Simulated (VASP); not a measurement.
# Shielding tensors and field gradients of PNF2

Aim: NMR shielding tensors and field gradients of PNF2. The cell has space group Cmc2_1. The start is a cell from a database of measured crystal structures.

Method: LDA; plane waves and PAW (P, F, N), in the first sound run; inputs show where later runs differ, in VASP 6.6.1.

Most raw output is cut from this account.

## Step 1: The starting structure

Symmetry: Cmc2_1, No. 36, orthorhombic system. The conventional cell has a = 8.690 Å, b = 5.380 Å, c = 4.860 Å, α = 90.00°, β = 90.00°, γ = 90.00°. P has 2 F at 1.46 Å and 2 N at 1.46 to 1.52 Å nearest. F has 1 P at 1.46 Å nearest. N has 2 P at 1.46 to 1.52 Å nearest. Farther neighbours and most contacts between anions are not listed.

## Step 2: Ground state

Linear response needs an insulator, so the gap is checked first.

Input file INCAR:

```
SYSTEM = PNF2
PREC = Accurate
ENCUT = 520
EDIFF = 1E-07
NELM = 100
ISMEAR = 0
SIGMA = 0.01
LREAL = .FALSE.
ALGO = Normal
GGA = CA
NBANDS = 32
LORBIT = 11
LWAVE = .FALSE.
LCHARG = .FALSE.
KPAR = 4
```

Input file POSCAR:

```
PNF2
1.0
    4.3450000000     -2.6900000000      0.0000000000
    4.3450000000      2.6900000000      0.0000000000
    0.0000000000      0.0000000000      4.8600000000
P F N
2 4 2
Direct
    0.8710000000      0.1290000000      0.5000000000
    0.1290000000      0.8710000000      0.0000000000
    0.8260000000      0.4240000000      0.4320000000
    0.1740000000      0.5760000000      0.9320000000
    0.5760000000      0.1740000000      0.4320000000
    0.4240000000      0.8260000000      0.9320000000
    0.0850000000      0.9150000000      0.2970000000
    0.9150000000      0.0850000000      0.7970000000
```

Input file KPOINTS:

```
Automatic mesh
0
Gamma
4 4 4
0 0 0
```

PAW data sets: P, F and N (PBE family, release 64).

The run is started by

```
$ mpirun -np 4 vasp_std
```

The job ended after 15 s (4 MPI ranks of Intel Xeon 6975P-C (Granite Rapids), shared host; peak memory 0.86 GiB; 59 s of CPU time).

The gap is read on the k-mesh alone, so it is an upper bound where the band edges lie off the mesh. The PAW data sets were made with PBE, though LDA sets exist; this is a small mismatch.

A gap read on the k-mesh alone can miss the band edges.

Numbers from this step:

```yaml
free_energy_toten: -52.3376 eV
fermi_energy: -0.3449 eV
pressure: 23.52 GPa
gap_on_the_k_mesh: 5.992 eV
least_direct_gap_on_the_k_mesh: 5.993 eV
```

The cell has a gap of 5.99 eV on this mesh and a pressure of +23.5 GPa, which holds the misfit of the given cell and coordinates with this functional, and any error of cutoff, mesh and data sets. Forces of up to 5.0 eV/Å remain in these settings, which points to faulty coordinates in the entry.

## Step 3: Shielding tensors

This step: chemical shifts by linear response (GIPAW), LDA; plane waves and PAW (P, F, N) (VASP 6.6.1).

LCHIMAG computes the induced currents by linear response. It needs tightly converged orbitals and a cutoff well above the default; LEFG adds the field gradients at no cost.

Input file INCAR:

```
SYSTEM = PNF2
PREC = Accurate
ENCUT = 560
EDIFF = 1E-09
NELM = 100
ISMEAR = 0
SIGMA = 0.01
LREAL = .FALSE.
ALGO = Normal
GGA = CA
NBANDS = 32
LWAVE = .FALSE.
LCHARG = .FALSE.
KPAR = 4
LCHIMAG = .TRUE.
LEFG = .TRUE.
DQ = 0.001
ICHIBARE = 1
LNMR_SYM_RED = .TRUE.
```

POSCAR is that of step 2.

Input file KPOINTS:

```
Automatic mesh
0
Gamma
6 6 4
0 0 0
```

Potentials, in the order of the species: P, F and N (LDA family, release 64).

The run is started by

```
$ mpirun -np 4 vasp_std
```

The job ended after 9.5 min (4 MPI ranks; peak memory 3.2 GiB).

The atoms bear forces, and field gradients depend strongly on their positions.

This step gave:

```yaml
free_energy_toten: -52.6801 eV
fermi_energy: -0.3264 eV
pressure: 21.84 GPa
```

Valence and core; the G = 0 term is that of a spherical sample. NMR shielding, by row:

```tsv
atom	isotropic shielding (ppm)	span (ppm)	skew	isotropic shielding without the G = 0 term (ppm)
P1	320.4	148.8	0.9413	313.6
P2	320.4	148.8	0.9413	313.6
F3	230.7	112.5	0.8695	223.9
F4	230.7	112.5	0.8695	223.9
F5	230.7	112.5	0.8695	223.9
F6	230.7	112.5	0.8695	223.9
N7	174.9	59.1	0.6683	168
N8	174.9	59.1	0.6683	168
```

Electric field gradients, by row:

```tsv
atom	Vxx (V/Å²)	Vyy (V/Å²)	Vzz (V/Å²)	asymmetry
P1	73.53	19.24	-92.76	0.585
P2	73.53	19.24	-92.76	0.585
F3	-68.02	-64.29	132.3	0.028
F4	-68.02	-64.29	132.3	0.028
F5	-68.02	-64.29	132.3	0.028
F6	-68.02	-64.29	132.3	0.028
N7	-22.42	-18.58	40.99	0.094
N8	-22.42	-18.58	40.99	0.094
```

## Step 4: Another functional, PAW release PBE 64

This step: chemical shifts by linear response (GIPAW), PBEsol; plane waves and PAW (P, F, N) (VASP 6.6.1).

The functional is changed, to see how much the shieldings depend on it.

Edit INCAR of step 3 so:

```diff
@@ -9,3 +9,3 @@
 ALGO = Normal
-GGA = CA
+GGA = PS
 NBANDS = 32
```

POSCAR is that of step 3.

KPOINTS is that of step 3.

PAW data sets: P, F and N (PBE family, release 64).

The run is started by

```
$ mpirun -np 4 vasp_std
```

Run time: 11 min. Hardware: 4 MPI ranks; peak memory 3.2 GiB; 42 min of CPU time.

The PAW data sets were made with PBE, which is usual practice but a small mismatch for other functionals.

Numbers from this step:

- free energy (TOTEN): -49.32 eV
- Fermi energy: -0.1456 eV
- pressure: 26.54 GPa
- gap on the k-mesh: 6.288 eV
- least direct gap on the k-mesh: 6.288 eV

Valence and core; the G = 0 term is that of a spherical sample. NMR shielding, by row:

```tsv
atom	isotropic shielding (ppm)	span (ppm)	skew	isotropic shielding without the G = 0 term (ppm)
P1	340.2	143.7	0.9423	333.4
P2	340.2	143.7	0.9423	333.4
F3	239	110.6	0.8755	232.1
F4	239	110.6	0.8755	232.1
F5	239	110.6	0.8755	232.1
F6	239	110.6	0.8755	232.1
N7	181.7	58.64	0.6644	174.8
N8	181.7	58.64	0.6644	174.8
```

Electric field gradients, by row:

```tsv
atom	Vxx (V/Å²)	Vyy (V/Å²)	Vzz (V/Å²)	asymmetry
P1	70.94	18.51	-89.46	0.586
P2	70.94	18.51	-89.46	0.586
F3	-68.23	-64.6	132.8	0.027
F4	-68.23	-64.6	132.8	0.027
F5	-68.23	-64.6	132.8	0.027
F6	-68.23	-64.6	132.8	0.027
N7	-22.31	-19.15	41.46	0.076
N8	-22.31	-19.15	41.46	0.076
```

Against the first run the largest change is +19.8 ppm, on P1.

## Step 5: Summary

This step: chemical shifts by linear response (GIPAW), LDA, PBEsol; plane waves and PAW (VASP 6.6.1).

This step runs nothing: it gathers the runs above.

Isotropic shieldings. Cost is wall time times ranks on a shared host. Shieldings by setting:

```tsv
run	ENCUT (eV)	k mesh	P1 a (ppm)	F3 b (ppm)	N7 a (ppm)	cost (core minutes)
first run	560	6x6x4	320.4	230.7	174.9	38.14
another functional	560	6x6x4	340.2	239	181.7	42.54
```

## Step 6: Outcome

| Quantity | Value |
| --- | --- |
| P, isotropic shielding | 320.4 ppm |
| F, isotropic shielding | 230.7 ppm |
| N, isotropic shielding | 174.9 ppm |

**Reading.** At LDA the isotropic shieldings are P 320.4 ppm; F 230.7 ppm; N 174.9 ppm. The widest tensor is that of P1, with a span (largest less smallest principal value) of 149 ppm. The largest field gradient is Vzz = 132 V/Å² at F3. Against the first shielding run, the one with another functional moves the shieldings by at most 20 ppm. Shifts were not obtained, since a shift is the shielding of a reference compound, computed alike, less these values. The G = 0 term is the part set by the sample's shape, taken here for a sphere. No finer mesh was run. The cell has space group Cmc2_1. The given cell is kept, although it stands at +21.8 GPa at LDA and ENCUT = 560 eV, which holds the mismatch of the given cell with this functional and any basis-set error. The atoms weren't relaxed and carry forces of up to 4.7 eV/Å at LDA in the first shielding run, so the numbers belong to the given coordinates, and a relaxation would change them. So large a force or stress means that the entry has faulty coordinates, and the values can't be taken for those of the compound.

[Lines on the potential files, build, host, timing and source positions are cut from VASP's logs without a mark.]

[Logs are printed without paths, hosts, clocks, repeated set-up lines and the standing remarks that a program may print on its own settings, such as how far it seeks lower states.]

[Hosts, paths, dates, database ids (printed as entryN), source tags and the programs' standing remarks are cut or masked in the printed files.]
